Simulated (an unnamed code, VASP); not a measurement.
# Cross-check of KF (Carobbiite) between VASP and the unnamed code, part 2 of 2

Aim: how closely do two programs agree when they are given the same cell, functional and k mesh? The cell is taken from a series of runs on this material, whose earlier steps may have relaxed, scaled, displaced or heated it; both programs get it as it stands.

VASP 6.6.1 and the unnamed code.

So far: The starting structure; VASP: zone-centre phonons, LDA.

## 3. The unnamed code: zone-centre phonons, LDA

Level of this step: the unnamed code beside VASP: Kohn-Sham DFT, plane waves, LDA (unnamed code).

The unnamed code runs on its default PAW (the set named soft_2) files.

The same cell, functional (in two slightly different forms) and mesh now go to the unnamed code, which takes its cutoff from its data sets.

The input, input.yaml:

```yaml
crystal:
  lattice:
    - [0.0, 2.568099638, 2.568099638]
    - [2.568099638, 0.0, 2.568099638]
    - [2.568099638, 2.568099638, 0.0]
  atoms:
    - { symbol: K, position: [0.0, 0.0, 0.0] }
    - { symbol: F, position: [0.5, 0.5, 0.5] }
kpoints:
  mp_grid: { grid: [8, 8, 8] }
hamiltonian:
  xc: lda
scf:
  occupations: { method: fixed }
output:
  eigenvalues: true
phonons:
  method: dfpt
  dielectric: true
  rigid_motions: translations
  qmesh: [4, 4, 4]
  temperatures: { t_max: 1000, t_step: 50 }
  qpath:
    path:
      - [[0.0, 0.0, 0.0], [0.5, 0.0, 0.5], [0.625, 0.25, 0.625]]
      - [[0.375, 0.375, 0.75], [0.0, 0.0, 0.0], [0.5, 0.5, 0.5], [0.5, 0.25, 0.75], [0.5, 0.0, 0.5]]
    npoints: 10
```

Run with:

```console
> dft run input.yaml --threads 4 --pin off --max-ram 8192MiB --backend cpu --events-out ev --progress --plain --runs-dir out
```

Numbers of over 12 decimals in the logs are rounded to 6 here.

Log:

```text
Engine: dft, aarch64-unknown-linux-gnu
Pseudopotentials: kind: paw
Pseudopotential: K, paw, valence charge 9, recommended cutoff 420 eV (normal), K.paw
Pseudopotential: F, paw, valence charge 7, recommended cutoff 420 eV (normal), F.paw
Functional definition: SPW92
  exchange = slater_x
  correlation = pw_c
Crystal: 2 atoms, lattice volume = 33.874 Å³
Basis set: ecut = 420 eV, 645 PW (Γ), exchange–correlation on 50×50×50 points (8 copies of the dense FFT grid, shifted against one another)
Bands: 12, of which v1, the nominal top of the filled ones, is band 8 counted from 1 (7 counted from 0)
Symmetry: 48 space group operations
k-points: 59 of 512 (irreducible under 8 space group operations, time reversal used)
Non-local potential: K, projectors of the file, l = 0: 3, l = 1: 2, l = 2: 2
Non-local potential: F, projectors of the file, l = 0: 2, l = 1: 2, l = 2: 1
PAW form: soft (Blöchl's): semilocal exchange-correlation on the pseudo side does not see the compensation charge
PAW frozen core: K, regenerated for the run's functional, and the local potential with it (the file was generated under x = pbe(κ = 0.804, μ = 0.219515), c = pbe(β = 0.066725))
PAW frozen core: F, regenerated for the run's functional, and the local potential with it (the file was generated under x = pbe(κ = 0.804, μ = 0.219515), c = pbe(β = 0.066725))
PAW one-centre angular grid: K, 110 points (default); XC on 64 Gauss nodes
PAW one-centre angular grid: F, 110 points (default); XC on 64 Gauss nodes
Initial density: superposition of atomic densities (neutral atoms: chi_scale 0, normalization atom), corrected by the library's trained network
Initial wavefunctions: pseudopotential atomic-orbital guess
Functional: x = slater, c = lda
SCF iter   1: F=—  HF=-2292.799279 eV  |F-HF|=—  |Δ(HF+E_count)|=         —  Δρ=1.64e-2  dr2=6.74e-2  ethr=1.77e-3  ⟨swp⟩=4.4  Hψ=3856  notcnv=0  defer=96
preconditioner: auto → none  [insulator: Δε(μ)=6.161 eV  Ē_g=19.870 eV  n_scr=8 (ndim 8)  ℏωp=25.5 eV  f_vac=0.084  ε∞_Penn≈2.6]
SCF iter   2: F=—  HF=-2292.783617 eV  |F-HF|=—  |Δ(HF+E_count)|=   1.57e-2  Δρ=1.04e-2  dr2=1.92e-2  ethr=4.22e-4  ⟨swp⟩=2.0  Hψ=1709  notcnv=0  defer=108
SCF iter   3: F=—  HF=-2292.777970 eV  |F-HF|=—  |Δ(HF+E_count)|=   5.65e-3  Δρ=2.31e-3  dr2=9.11e-4  ethr=1.20e-4  ⟨swp⟩=2.0  Hψ=1225  notcnv=0  defer=116
SCF iter   4: F=—  HF=-2292.777656 eV  |F-HF|=—  |Δ(HF+E_count)|=   3.14e-4  Δρ=4.53e-4  dr2=2.14e-5  ethr=5.69e-6  ⟨swp⟩=3.0  Hψ=1231  notcnv=0  defer=116
SCF iter   5: F=—  HF=-2292.777648 eV  |F-HF|=—  |Δ(HF+E_count)|=   7.81e-6  Δρ=3.56e-5  dr2=2.68e-7  ethr=1.34e-7  ⟨swp⟩=2.0  Hψ=905  notcnv=0  defer=2
SCF iter   6: F=—  HF=-2292.777649 eV  |F-HF|=—  |Δ(HF+E_count)|=   2.85e-7  Δρ=8.82e-6  dr2=1.55e-8  ethr=1.67e-9  ⟨swp⟩=2.1  Hψ=1146  notcnv=0
SCF iter   7: F=—  HF=-2292.777649 eV  |F-HF|=—  |Δ(HF+E_count)|=   3.94e-9  Δρ=1.22e-6  dr2=3.16e-10  ethr=9.71e-11  ⟨swp⟩=2.0  Hψ=881  notcnv=0
SCF iter   8: F=-2292.777649 eV  HF=-2292.777649 eV  |F-HF|=2.27e-12  |Δ(HF+E_count)|=  8.64e-11  Δρ=1.21e-7  dr2=2.81e-12  ethr=1.00e-12  ⟨swp⟩=7.0  Hψ=3939  notcnv=0
SCF 1 converged in 8 iterations: F = -2292.777649 eV  dr2 = 2.81e-12
  greatest PAW one-centre occupation: 0.985 electrons in one spin orbital (limit 2), on the K atom at site 0 (counted from 0), in its partial waves of l = 0
DFPT response loops at Γ: preconditioner auto → none (the input reference at scf.mixing.eps_inf says where Resta's filter doesn't serve); β = 0.50; Broyden in place of MSR1
NSCF: frozen V_eff on 29 k-points
NSCF: frozen V_eff on 576 k-points
DFPT response loops at q = (0, 0, 0.25) (fractional): mixed as the last ones told, above
NSCF: frozen V_eff on 300 k-points
DFPT response loops at q = (0, 0, -0.5) (fractional): mixed as the last ones told, above
NSCF: frozen V_eff on 328 k-points
DFPT response loops at q = (0, 0.25, 0.25) (fractional): mixed as the last ones told, above
NSCF: frozen V_eff on 1024 k-points
DFPT response loops at q = (0, 0.25, -0.5) (fractional): mixed as the last ones told, above
NSCF: frozen V_eff on 576 k-points
DFPT response loops at q = (0, 0.25, -0.25) (fractional): mixed as the last ones told, above
NSCF: frozen V_eff on 190 k-points
DFPT response loops at q = (0, -0.5, -0.5) (fractional): mixed as the last ones told, above
NSCF: frozen V_eff on 328 k-points
DFPT response loops at q = (0.25, -0.5, -0.25) (fractional): mixed as the last ones told, above
SCF converged after 8 iterations
Free energy (F): -2292.777649 eV
Harris-Foulkes:  -2292.777649 eV  (|F-HF|=2.27e-12)
Internal energy: -2292.777649 eV  (E = F + TS)
E sigma→0 (E₀):  -2292.777649 eV
Fermi energy:    1.898866 eV
--- Per-component energies (eV) ---
  E_band       = -112.773670
  E_kinetic    = 461.176271
  E_local      = -1048.653048  (includes V_loc(G=0)·N_el)
  E_nonlocal   = 91.186512
  E_hartree    = 373.692673
  E_xc         = -212.412745
  E_vxc        = -266.387242  (∫ρ·V_xc dr)
  E_paw        = -930.160745  (= ΣΔE_a)
  E_vpaw       = -97.483440  (= ΣTr[D̂ρ^β])
  E_aug_tail   = 0.001990  (compensation charges beyond the density's cutoff)
  E_ewald      = -1027.979309
  E_core_change = 0.370752  (= ΣΔE_core)
  E_smearing   = -0.000000  (= −TS)
  E_closure    = -0.000000  (closes the sum)
  Σ components = -2292.777649   (vs F -2292.777649, Δ=0.00e0)
--- Band table (eV; the first three rows and the last of 59) ---
  k-point 0: bands = [... 4 lower, -6.8017, 1.8989, 1.8989, 1.8989, 8.3550, 12.7326, 12.7326, 12.7326]
  k-point 1: bands = [... 4 lower, -6.8084, 1.7206, 1.8248, 1.8248, 8.8426, 12.4442, 12.9738, 12.9738]
  k-point 2: bands = [... 4 lower, -6.8242, 1.3492, 1.6509, 1.6509, 10.0121, 12.1031, 13.5820, 13.5820]
  k-point 58: bands = [... 4 lower, -6.9073, 1.3686, 1.7903, 1.7903, 11.7425, 11.7425, 13.6525, 15.9944]
--- Phonons (Γ-DFPT): 2 representative perturbations + reference, on 59 of 512 k-points (Σ response iterations 6) ---
  k mesh reduced under 8 symmetry operations, with k and −k counted as one. Each operation leaves every solved perturbation unchanged. A smaller set is not considered because the run solves the response to a homogeneous field
  ASR residual: 8.422e-5 → 0.000e0 eV/Å²; symmetrization residual: 4.793e-7 eV/Å²
  ASR residual per site (eV/Å²): 4.29e-5 8.42e-5
  Γ frequencies (cm⁻¹): 0.00 0.00 0.00 218.42 218.42 218.42
  ε∞ (high-frequency dielectric tensor):
        2.108540    -0.000000    -0.000000
        0.000000     2.108540    -0.000000
        0.000000     0.000000     2.108540
  ε⁰ (static dielectric tensor: ions relaxed, cell fixed):
        5.270388     0.000000    -0.000000
        0.000000     5.270388    -0.000000
       -0.000000    -0.000000     5.270388
  ε⁰ − ε∞ (ionic part):
        3.161848     0.000000    -0.000000
        0.000000     3.161848    -0.000000
       -0.000000    -0.000000     3.161848
  softest optical mode at Γ: 218.42 cm⁻¹; the repairs (sum rule, projections) moved no ω² at Γ by more than (1.12 cm⁻¹)²
  Born effective charges Z* (e; rows j = field, columns β = displacement):
    site 0:
         1.15227    0.00000   -0.00000
         0.00000    1.15227    0.00000
         0.00000   -0.00000    1.15227
    site 1:
        -1.15227   -0.00000    0.00000
         0.00000   -1.15227   -0.00000
         0.00000    0.00000   -1.15227
  Z* charge neutrality: 8.104e-7 e pre-enforcement
  k-mesh period / interband length: 29.1 Å / 0.88 Å = 33.17 at k = (0.0000, 0.0000, 0.0000), direct gap 6.456 eV — 14 or more, which is no proof of convergence
  optical modes at Γ without the LO–TO term, one row a degenerate level:
      ω (cm⁻¹)  modes    IR ((D/Å)²/amu)
        218.42      3             7.1873
  optical modes at Γ + LO–TO along q̂ = [1.0000, 0.0000, 0.0000]:
      ω (cm⁻¹)  modes    IR ((D/Å)²/amu)
        218.42      2             4.7915
        345.33      1             2.3958
  optical modes at Γ + LO–TO along q̂ = [0.0000, 1.0000, 0.0000]:
      ω (cm⁻¹)  modes    IR ((D/Å)²/amu)
        218.42      2             4.7915
        345.33      1             2.3958
  optical modes at Γ + LO–TO along q̂ = [0.0000, 0.0000, 1.0000]:
      ω (cm⁻¹)  modes    IR ((D/Å)²/amu)
        218.42      2             4.7915
        345.33      1             2.3958
--- Phonons (arbitrary-q DFPT): 8 irreducible q on the 4×4×4 mesh ---
  q = [0.0000, 0.0000, 0.0000] (star 1, of the zone-centre solve; hermiticity 4.27e-7, symmetrization 4.81e-14): -0.00 -0.00 0.00 218.42 218.42 218.42
  q = [0.0000, 0.0000, 0.2500] (star 8, 2 solved perturbations on 288 of 512 k-point pairs; hermiticity 3.54e-7, symmetrization 2.92e-13): 88.96 88.96 129.77 211.79 211.79 323.82
  q = [0.0000, 0.0000, -0.5000] (star 4, 2 solved perturbations on 150 of 512 k-point pairs; hermiticity 5.91e-14, symmetrization 1.34e-13): 133.49 133.49 199.88 199.88 214.04 280.26
  q = [0.0000, 0.2500, 0.2500] (star 6, 4 solved perturbations in 528 linear systems a pass and spin channel, the states on 164 of 512 k-point pairs; hermiticity 5.21e-7, symmetrization 1.05e-13): 61.41 61.41 166.91 222.87 222.87 281.64
  q = [0.0000, 0.2500, -0.5000] (star 24, 4 solved perturbations in 1600 linear systems a pass and spin channel, the states on 512 of 512 k-point pairs; hermiticity 3.00e-7, symmetrization 1.03e-13): 108.57 141.47 169.63 215.24 223.83 254.23
  q = [0.0000, 0.2500, -0.2500] (star 12, 4 solved perturbations in 904 linear systems a pass and spin channel, the states on 288 of 512 k-point pairs; hermiticity 7.64e-7, symmetrization 1.33e-13): 104.96 133.50 183.90 199.02 227.95 272.40
  q = [0.0000, -0.5000, -0.5000] (star 3, 4 solved perturbations in 308 linear systems a pass and spin channel, the states on 95 of 512 k-point pairs; hermiticity 8.25e-7, symmetrization 1.20e-13): 85.07 85.07 168.74 226.28 226.28 236.52
  q = [0.2500, -0.5000, -0.2500] (star 6, 4 solved perturbations in 502 linear systems a pass and spin channel, the states on 164 of 512 k-point pairs; hermiticity 6.49e-7, symmetrization 2.01e-13): 134.20 134.20 155.79 220.66 231.93 231.93
  sum rule: each row above includes the acoustic sum rule's correction from the zone centre's row sums; it moved no ω² by more than (1.10 cm⁻¹)²
  mesh force constants: q→R imaginary residual 4.18e-18; ASR residual 8.422e-5 → 0.000e0 eV/Å²; symmetrization residual 2.220e-15 eV/Å²
  interpolated dispersion: 63 rows × 6 modes
  density of states and harmonic sums: on the 24×24×24 q-mesh, interpolated from the force constants of a 4×4×4 supercell (with the dipole–dipole term)
  largest difference from the sums on the solved wave vectors: F 1.15e-2 eV, S 1.55e-5 and C_V 4.00e-6 eV/K
  zero-point energy: 0.067776 eV/cell   skipped modes (ω ≤ 0): 3   left out of the sums: 3.62e-5 of the cell's modes: C_V's classical limit lies that fraction below 3 k_B per atom; for a crystal, a wire or a layer, F and S can be off by more, and a phonons.interpolated_qmesh denser along its periods is the remedy for the sampling
```

The job ended after 46 s (4 threads of Arm Neoverse V1, shared host; peak memory 0.69 GiB).

The column dr2 measures how far the density is from self-consistency, as an energy; F and HF (Harris–Foulkes) agree once it is small.

## 4. Differences

Known differences besides the potentials themselves: fixed occupations in the unnamed code, narrow Gaussian smearing in VASP; VASP's run holds the zone centre alone; the cutoff is 420 eV in the unnamed code and 600 eV in VASP; VASP's log shows a relativistic correction to its local exchange, the unnamed code's none. Total energies have different zeros and are not compared.

Compared:

```
                                    quantity  unnamed  VASP  difference
                                       ε∞ xx    2.11   2.11     +0.10 %
                                       ε∞ yy    2.11   2.11     +0.10 %
                                       ε∞ zz    2.11   2.11     +0.10 %
Born charge of K1 (mean of the diagonal) (e)    1.15   1.15        0.00
Born charge of F2 (mean of the diagonal) (e)   -1.15  -1.15        0.00
                  optical mode 1 to 3 (cm⁻¹)   218.4  223.2     -2.12 %
```

Modes are paired by rising frequency, not by their patterns, so a pair may set unlike modes beside each other; they are those without the splitting of longitudinal modes.

## 5. What came out

- r.m.s. difference of the optical zone-centre modes, each program's sorted by frequency (zone-centre phonons, LDA): 4.7 cm⁻¹
- difference in optical mode 1 to 3 (zone-centre phonons, LDA): -2.1 %

**Reading.** The r.m.s. difference of the optical zone-centre modes, each program's sorted by frequency is 4.7 cm⁻¹ (zone-centre phonons, LDA). Among the rows given in per cent, the largest difference of the zone-centre phonons, LDA pair is in optical mode 1 to 3, -2.1 %. How closely two codes agree says nothing of how well the functional describes the real material.

[Lines on the potential files, build, host, timing and source positions are cut from VASP's logs without a mark.]

[Logs are printed without paths, hosts, clocks, repeated set-up lines and the standing remarks that a program may print on its own settings, such as how far it seeks lower states.]

[Hosts, paths, dates, database ids (printed as entryN), source tags and the programs' standing remarks are cut or masked in the printed files.]

[VASP runs that did not converge can be left out without a line of their own.]
